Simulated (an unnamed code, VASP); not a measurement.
# NiTe (Imgreite): VASP beside the unnamed code, part 2 of 2

One calculation is typed for both programs; each brings its own data sets and cutoff. How far apart do they land?  The cell comes out of the VASP series on this material, whose earlier steps may have relaxed, scaled or displaced it; both programs get it as it stands.

VASP 6.6.1 and the unnamed code.

So far: Set-up; VASP: relaxation of cell and atoms, PBEsol with D3(BJ).

## 3. The unnamed code: relaxation of cell and atoms, PBEsol with D3(BJ)

Level of this step: the unnamed code beside VASP: Kohn-Sham DFT, plane waves, PBEsol with D3(BJ) (unnamed code).

The unnamed code runs on its default PAW (the set named soft_2) files.

The same cell, functional, mesh and smearing now go to the unnamed code, which takes its cutoff from its data sets.

File input.yaml:

```yaml
crystal:
  lattice:
    - [3.9236512828, 0.0, 0.0]
    - [-1.9618256415, 3.3979816865, 0.0]
    - [0.0, 0.0, 5.1343967987]
  atoms:
    - { symbol: Te, position: [0.6666666667, 0.3333333333, 0.75] }
    - { symbol: Te, position: [0.3333333333, 0.6666666667, 0.25] }
    - { symbol: Ni, position: [0.0, 0.0, 0.5] }
    - { symbol: Ni, position: [0.0, 0.0, 0.0] }
hamiltonian:
  xc: pbesol
  pseudopotentials: { kind: paw }
  dispersion: d3bj
magnetization:
  spin_polarized: true
kpoints:
  mp_grid: { grid: [12, 12, 6] }
scf:
  occupations: { method: gaussian, width: 0.05 }
relax:
  f_tol: 0.01
  max_steps: 60
  cell: { stress_tol: 0.05 }
output:
  forces: true
  stress: true
  write_density: true
  write_potential: true
  elf: true
  volumetric_format: npy
```

Run with:

```console
dft run input.yaml --threads 4 --pin off --max-ram 9216MiB --backend cpu --events-out ev --progress --plain --runs-dir out
```

Numbers of over 12 decimals in the logs are rounded to 6 here.

Log:

```text
Engine: dft, aarch64-unknown-linux-gnu
Pseudopotentials: kind: paw
Pseudopotential: Te, paw, valence charge 16, recommended cutoff 420 eV (normal), Te.paw
Pseudopotential: Ni, paw, valence charge 18, recommended cutoff 420 eV (normal), Ni.paw
Functional definition: PBEsol
  exchange = pbesol_x
  correlation = pbesol_c
Crystal: 4 atoms, lattice volume = 68.454 Å³
Basis set: ecut = 420 eV, 1385 PW (Γ), exchange–correlation on 54×54×72 points (8 copies of the dense FFT grid, shifted against one another)
Bands: 41, of which v1, the nominal top of the filled ones, is band 34 counted from 1 (33 counted from 0)
Symmetry: 24 space group operations
Space group: P63/mmc (ITA 194), of the structure as read, at distance tolerance 4.1e-5 Å
k-points: 76 of 864
Non-local potential: Te, projectors of the file, l = 0: 2, l = 1: 2, l = 2: 2, l = 3: 2
Non-local potential: Ni, projectors of the file, l = 0: 3, l = 1: 2, l = 2: 3, l = 3: 1
PAW form: soft (Blöchl's): semilocal exchange-correlation on the pseudo side does not see the compensation charge
PAW frozen core: Te, regenerated for the run's functional, and the local potential with it (the file was generated under x = pbe(κ = 0.804, μ = 0.219515), c = pbe(β = 0.066725))
PAW frozen core: Ni, regenerated for the run's functional, and the local potential with it (the file was generated under x = pbe(κ = 0.804, μ = 0.219515), c = pbe(β = 0.066725))
PAW one-centre angular grid: Te, 590 points (default); XC on 64 Gauss nodes
PAW one-centre angular grid: Ni, 590 points (default); XC on 64 Gauss nodes
Initial density: superposition of atomic densities (chi_scale 0.1, normalization cell, long waves kept (reshape's long-wave potential 0.00 eV rms))
Initial wavefunctions: pseudopotential atomic-orbital guess
Functional: x = pbesol(κ = 0.804, μ = 0.123457), c = pbesol(β = 0.046)
SCF iter   1: F=—  HF=-25421.598607 eV  |F-HF|=—  |Δ(HF+E_count)|=         —  Δρ=1.16e-1 (↑1.16e-1 ↓1.16e-1)  dr2=3.45e1  dr2_m=0.00e0  M=0.000 μB ∫|m|=0.000 μB  β_m=0.30  ethr=3.10e-3  ⟨swp⟩=6.0  Hψ=11255  notcnv=0  defer=3
preconditioner: auto → Kerker (q_TF=auto, 2.725 Å⁻¹)  [metal: Δε(μ)=0.007 eV  Ē_g=9.729 eV  σ=0.050 eV  W_gap=0.07  n_scr=22 (ndim 8)  ℏωp=25.4 eV  f_vac=0.000  D(μ)=2.79/eV (n_scr^D=22)]
spin=Collinear: Kerker preconditioning applied to the charge; magnetization (m = ρ↑ − ρ↓) channel mixes plain (no charge-response kernel on spin).
SCF iter   2: F=—  HF=-25417.237700 eV  |F-HF|=—  |Δ(HF+E_count)|=    4.36e0  Δρ=2.57e-2 (↑2.57e-2 ↓2.57e-2)  dr2=2.38e0  dr2_m=0.00e0  M=0.000 μB ∫|m|=0.000 μB  β_m=0.30  ethr=3.10e-3  ⟨swp⟩=3.7  Hψ=7166  notcnv=0  defer=182
SCF iter   3: F=—  HF=-25416.580310 eV  |F-HF|=—  |Δ(HF+E_count)|=   6.57e-1  Δρ=1.91e-2 (↑1.91e-2 ↓1.91e-2)  dr2=2.30e0  dr2_m=0.00e0  M=0.000 μB ∫|m|=0.000 μB  β_m=0.48  ethr=3.10e-3  ⟨swp⟩=2.1  Hψ=4625  notcnv=0  defer=169
SCF iter   4: F=—  HF=-25413.111991 eV  |F-HF|=—  |Δ(HF+E_count)|=    3.47e0  Δρ=1.35e-1 (↑6.36e-2 ↓1.35e-1)  dr2=3.14e0  dr2_m=6.05e0  M=3.757 μB ∫|m|=3.757 μB  ethr=3.10e-3  ⟨swp⟩=2.8  Hψ=4652  notcnv=0  defer=167
Mixer restart at iter 4: flushing history
SCF iter   5: F=—  HF=-25415.367514 eV  |F-HF|=—  |Δ(HF+E_count)|=         —  Δρ=7.48e-2 (↑7.48e-2 ↓3.21e-2)  dr2=1.00e0  dr2_m=1.71e0  M=1.181 μB ∫|m|=1.222 μB  β_m=0.48  ethr=3.10e-3  ⟨swp⟩=3.8  Hψ=11144  notcnv=0  defer=82
SCF iter   6: F=—  HF=-25415.718436 eV  |F-HF|=—  |Δ(HF+E_count)|=   3.51e-1  Δρ=6.38e-2 (↑3.02e-2 ↓6.38e-2)  dr2=6.66e-1  dr2_m=1.35e0  M=0.644 μB ∫|m|=0.701 μB  β_m=0.74  ethr=1.47e-3  ⟨swp⟩=2.1  Hψ=9340  notcnv=0  defer=273
SCF iter   7: F=—  HF=-25416.246539 eV  |F-HF|=—  |Δ(HF+E_count)|=   5.28e-1  Δρ=6.26e-2 (↑6.26e-2 ↓2.83e-2)  dr2=3.51e0  dr2_m=2.09e-1  M=0.526 μB ∫|m|=0.566 μB  β_m=0.66  ethr=9.79e-4  ⟨swp⟩=3.0  Hψ=13237  notcnv=0  defer=343
SCF iter   8: F=—  HF=-25415.874600 eV  |F-HF|=—  |Δ(HF+E_count)|=   3.72e-1  Δρ=1.07e-2 (↑1.07e-2 ↓1.07e-2)  dr2=2.00e-1  dr2_m=3.23e-3  M=-0.107 μB ∫|m|=0.107 μB  β_m=0.74  ethr=9.79e-4  ⟨swp⟩=2.7  Hψ=13451  notcnv=0  defer=323
SCF iter   9: F=—  HF=-25415.861371 eV  |F-HF|=—  |Δ(HF+E_count)|=   1.32e-2  Δρ=4.12e-3 (↑1.73e-3 ↓4.12e-3)  dr2=1.81e-2  dr2_m=1.04e-3  M=0.032 μB ∫|m|=0.046 μB  β_m=0.76  ethr=2.94e-4  ⟨swp⟩=2.0  Hψ=7690  notcnv=0  defer=320
SCF iter  10: F=—  HF=-25415.859750 eV  |F-HF|=—  |Δ(HF+E_count)|=   1.62e-3  Δρ=9.48e-4 (↑9.48e-4 ↓9.10e-4)  dr2=2.24e-4  dr2_m=5.06e-4  M=0.046 μB ∫|m|=0.046 μB  β_m=0.88  ethr=2.66e-5  ⟨swp⟩=2.0  Hψ=7432  notcnv=0  defer=320
SCF iter  11: F=—  HF=-25415.859976 eV  |F-HF|=—  |Δ(HF+E_count)|=   2.25e-4  Δρ=3.81e-4 (↑3.81e-4 ↓1.52e-4)  dr2=1.29e-4  dr2_m=1.24e-5  M=0.012 μB ∫|m|=0.012 μB  β_m=0.90  ethr=3.30e-7  ⟨swp⟩=2.0  Hψ=8251  notcnv=0  defer=320
Mixer restart at iter 11: flushing history
SCF iter  12: F=—  HF=-25415.859973 eV  |F-HF|=—  |Δ(HF+E_count)|=         —  Δρ=3.21e-5 (↑3.21e-5 ↓3.21e-5)  dr2=3.47e-6  dr2_m=0.00e0  M=0.000 μB ∫|m|=0.000 μB  β_m=0.90  ethr=1.89e-7  ⟨swp⟩=4.7  Hψ=6789  notcnv=0  defer=131
[...]
Initial density: read from a saved state, or passed on in memory by an earlier SCF of this step, an earlier step, the calling program or the single point that the run made first
Stability of the state it starts from, as read at its close in the collinear treatment: not read negative (Ritz values of 1 − χ₀K, real part plus size of imaginary part, from 0.86 to 2.2, by its mixing steps under the symmetry group of the SCF that read it); nothing settles its magnetic order
iter 1 solved again at ethr=7.24e-8 eV; its pass at ethr=3.10e-3 eV (dr2=4.92e-5 eV) is discarded
SCF iter   1: F=—  HF=-25415.859969 eV  |F-HF|=—  |Δ(HF+E_count)|=         —  Δρ=9.33e-7 (↑9.33e-7 ↓9.33e-7)  dr2=1.31e-9  dr2_m=0.00e0  M=0.000 μB ∫|m|=0.000 μB  β_m=0.30  ethr=7.24e-8  ⟨swp⟩=3.2  Hψ=21205  notcnv=0
eigensolver tolerance schedule: the retry pair's looser diagonalisation over-reported the residual by 37699.94 of it (diagonalisation noise at 7.38 of the residual, at the tolerance the schedule requests for it); recorded, not acted on — ethr = c·dr2/N_el stays at c = 1.0e-1
preconditioner: auto → Kerker (q_TF=auto, 2.725 Å⁻¹)  [metal: Δε(μ)=0.006 eV  Ē_g=8.393 eV  σ=0.050 eV  W_gap=0.07  n_scr=22 (ndim 8)  ℏωp=25.4 eV  f_vac=0.006  D(μ)=4.79/eV (n_scr^D=52)]
spin=Collinear: Kerker preconditioning applied to the charge; magnetization (m = ρ↑ − ρ↓) channel mixes plain (no charge-response kernel on spin).
SCF iter   2: F=-25415.859969 eV  HF=-25415.859969 eV  |F-HF|=2.62e-10  |Δ(HF+E_count)|=   2.43e-8  Δρ=3.74e-7 (↑3.74e-7 ↓3.74e-7)  dr2=3.82e-10  dr2_m=0.00e0  M=0.000 μB ∫|m|=0.000 μB  ethr=1.92e-12  ⟨swp⟩=7.8  Hψ=19275  notcnv=0
SCF 2 converged in 2 iterations: F = -25415.859969 eV  dr2 = 3.82e-10
  greatest PAW one-centre occupation: 1.001 electrons in one spin orbital (limit 2), on the Ni atom at site 3 (counted from 0), in its partial waves of l = 1
relax step   1: F+E_penalty+E_count = -25415.85996887 eV  Δ(F+E_penalty+E_count) = +0.000e0 eV  max|allowed force component| = 1.142e-17 eV/Å  Δτ_max = 0.0000 Å  P = -0.072 GPa  Ω = 68.454 Å³  (2 SCF iters, dr2 threshold 1.00e-7 eV, accepted)
[...]
relax step   2: F+E_penalty+E_count = -25415.85999381 eV  Δ(F+E_penalty+E_count) = -2.494e-5 eV  max|allowed force component| = 4.626e-18 eV/Å  Δτ_max = 0.0000 Å  P = +0.013 GPa  Ω = 68.408 Å³  energy of the carried Pulay correction = +1.476e-5 eV  (6 SCF iters, dr2 threshold 2.35e-8 eV, accepted)
[...]
relax step   3: F+E_penalty+E_count = -25415.85998266 eV  Δ(F+E_penalty+E_count) = +1.115e-5 eV  max|allowed force component| = 9.830e-18 eV/Å  Δτ_max = 0.0000 Å  P = +0.013 GPa  Ω = 68.408 Å³  stress off target by 2.15e-2 GPa  SCF on the basis re-selected at this cell (its energy is not comparable with the rows above)  (6 SCF iters)
basis re-selected at this cell: Δ(F+E_penalty+E_count) = +1.115e-5 eV, ΔP = -0.000 GPa vs the last step (what re-selecting the basis moved, of the pressure what is left beyond the Pulay correction that the steps carried, after the strain that the cell walked since its last selection, with what the two solves' SCF thresholds leave and, on support functions, any second-order correction that the steps lacked; it is no m [...]
SCF converged after 6 iterations
Magnetization: 0.0000 μB (34.0000 up, 34.0000 down)
Absolute magnetization: 0.0000 μB (∫|ρ↑−ρ↓|)
Spin contamination: 0.0000 ħ² per cell (⟨S²⟩ above its minimum at these occupations)
Per-site moments (μB) at R_I (Å): [(0.0, 1.073805), (0.0, 1.073805), (0.0, 1.058601), (0.0, 1.058601)]
Free energy (F): -25415.859983 eV
Harris-Foulkes:  -25415.859983 eV  (|F-HF|=7.28e-12)
Internal energy: -25415.853992 eV  (E = F + TS)
E sigma→0 (E₀):  -25415.856987 eV
Entropy (-TS):   -0.005991 eV (-1.498 meV/atom)
Fermi energy:    16.092588 eV
--- Per-component energies (eV) ---
  E_band       = -967.503794
  E_kinetic    = 939.819399
  E_local      = -10034.328318  (includes V_loc(G=0)·N_el)
  E_nonlocal   = 670.735239
  E_hartree    = 4859.069799
  E_xc         = -419.080423
  E_vxc        = -431.596510  (∫ρ·V_xc dr)
  E_paw        = -12372.066610  (= ΣΔE_a)
  E_vpaw       = -1830.273770  (= ΣTr[D̂ρ^β])
  E_aug_tail   = 0.000584  (compensation charges beyond the density's cutoff)
  E_ewald      = -9059.114833
  E_disp       = -2.033036  (pairwise vdW)
  E_core_change = 1.144208  (= ΣΔE_core)
  E_smearing   = -0.005991  (= −TS)
  E_closure    = 0.000000  (closes the sum)
  Σ components = -25415.859983   (vs F -25415.859983, Δ=0.00e0)
--- Forces (eV/Å), atoms counted from 1 ---
  atom   1  Te     0.00000000     0.00000000     0.00000000
  atom   2  Te    -0.00000000    -0.00000000    -0.00000000
  atom   3  Ni     0.00000000     0.00000000     0.00000000
  atom   4  Ni    -0.00000000     0.00000000     0.00000000
  max |Σ_I F_I| component: 2.31e-18 eV/Å
--- Stress (GPa, compression-positive) ---
        0.021531      -0.000000      -0.000000
       -0.000000       0.021531      -0.000000
       -0.000000      -0.000000      -0.003808
  P = ⅓ Tr σ = 0.0131 GPa (0.131 kbar)
--- Band table (eV; the first three rows and the last of 152) ---
  k-point 0 ↑: bands = [... 30 lower, 14.9392, 14.9392, 15.9241, 17.4697, 17.4697, 17.6666, 17.9849, 19.9674, ... 3 higher]
  k-point 1 ↑: bands = [... 30 lower, 15.5283, 15.5283, 15.6509, 16.8761, 17.4267, 17.4267, 18.3487, 20.3292, ... 3 higher]
  k-point 2 ↑: bands = [... 30 lower, 15.1137, 15.4798, 16.2751, 16.2751, 17.2623, 17.2623, 19.2162, 20.6738, ... 3 higher]
  k-point 75 ↓: bands = [... 30 lower, 14.4878, 14.4878, 14.6272, 14.6272, 18.5074, 18.5074, 21.9736, 21.9736, ... 3 higher]
--- Relaxed structure (2 steps of the walk, 2 accepted, 1 SCFs on fresh bases) ---
  F+E_penalty+E_count = -25415.85998266 eV   max|allowed force component| = 9.830e-18 eV/Å   (the final SCF, on the basis selected at the relaxed cell)
  cell:  # Å, volume = 68.4079 Å³
    - [3.923003, 5.772550059113372e-11, 0]
    - [-1.961501, 3.397420, 0]
    - [0, 0, 5.132611]
  atoms:
    - { symbol: Te, position: [0.666667, 0.333333, 0.750000] }
    - { symbol: Te, position: [0.333333, 0.666667, 0.25] }
    - { symbol: Ni, position: [0, 0, 0.5] }
    - { symbol: Ni, position: [0, 0, 0] }
```

Wall time 15 s (4 threads of Arm Neoverse V1, shared host); peak memory 0.66 GiB.

## 4. Differences

Known differences besides the PAW data sets themselves: both relaxations stop at a tolerance, which leaves soft axes loose, and VASP keeps its plane-wave basis; the data sets hold 68 valence electrons in the unnamed code (default PAW (the set named soft_2) files) and 32 in VASP; the cutoff is 420 eV in the unnamed code and 450 eV in VASP; the unnamed code makes its cores anew for this functional, VASP keeps those of its PBE data sets; the unnamed code adds a Pulay correction to the stress that steers its cell, VASP none. Total energies have different zeros and are not compared.

Both answers:

```
                                         quantity  unnamed  VASP  difference
                                      volume (Å³)   68.41  68.46     -0.07 %
edge a after relaxation, in the typed setting (Å)   3.923  3.924     -0.02 %
edge c after relaxation, in the typed setting (Å)   5.133  5.135     -0.04 %
```

The walks stopped with 0.01 GPa left in the unnamed code and -0.04 GPa in VASP; each walk ends within a tolerance, so the volume difference is uncertain by about these residues over the bulk modulus, most in soft cells.

## 5. Results

```
difference in volume (relaxation of cell and atoms, PBEsol with D3(BJ)) : -0.072 %
```

In words: The difference in volume is -0.072 % (relaxation of cell and atoms, PBEsol with D3(BJ)), within the 1.2 % picked in this series as the mark of a large difference, as far as the stopping tolerances let one tell. Differences of this kind measure data sets and numerical settings, not the functional's error against experiment.

[Lines on the potential files, build, host, timing and source positions are cut from VASP's logs without a mark.]

[Logs are printed without paths, hosts, clocks, repeated set-up lines and the standing remarks that a program may print on its own settings, such as how far it seeks lower states.]

[Hosts, paths, dates, database ids (printed as entryN), source tags and the programs' standing remarks are cut or masked in the printed files.]
